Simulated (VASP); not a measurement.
Here is a VASP 6.6.1 calculation.

The input INCAR:

```
SYSTEM = SiRu
PREC     = Accurate       ! precision mode
ENCUT    = 520            ! plane-wave cutoff, eV
EDIFF    = 1E-6           ! SCF threshold, eV
ISMEAR   = 0              ! smearing method
SIGMA    = 0.1            ! smearing width, eV
LREAL    = .FALSE.        ! projectors in reciprocal space
LASPH    = .TRUE.         ! aspherical terms in the spheres
NELM     = 100            ! most SCF steps
ALGO     = Normal         ! electronic algorithm
ISIF     = 2              ! what is computed and relaxed
LWAVE    = .FALSE.        ! write WAVECAR
LCHARG   = .TRUE.         ! write CHGCAR
GGA      = PE             ! functional
LELF     = .TRUE.         ! ELF
LVHAR    = .TRUE.       
NBANDS   = 16             ! bands
```

File KPOINTS:

```
regular mesh
0
G
  15 15 12
  0 0 0
```

Contents of POSCAR:

```
SiRu
1.0
    3.1950098246      0.0000000000      0.0000000000
   -1.5975049123      2.7669596733      0.0000000000
    0.0000000000      0.0000000000      3.5924022330
Si Ru
1 1
Direct
    0.0000000000      0.0000000000      0.0000000000
    0.3333333300      0.6666666700      0.5000000000
```

Potentials or basis: VASP PAW PBE potentials, release 64 (Si, Ru_pv).

Launch:

```sh
$ cat potpaw_PBE.64/Si/POTCAR potpaw_PBE.64/Ru_pv/POTCAR > POTCAR
$ mpirun -np 1 vasp_std > vasp.out
```

Task: Predict the pressure.

Result: -23.0 GPa.

Task: Estimate the band gap on the k mesh.

Result: None (metal or under the smearing width).

Stress tensor (GPa, compression positive):
```
-22.47   0.00   0.00
  0.00 -22.47   0.00
  0.00   0.00 -24.16
```

Caveat: so large a pressure means that the cell lies far from this level's equilibrium, or that cutoff or potentials fall short.

The PBE single point behind this (2 atoms in its input) took 69 s of wall time on one MPI rank of Intel Xeon Platinum 8259CL (Skylake/Cascade Lake). The host was shared with other jobs, which can slow a run.
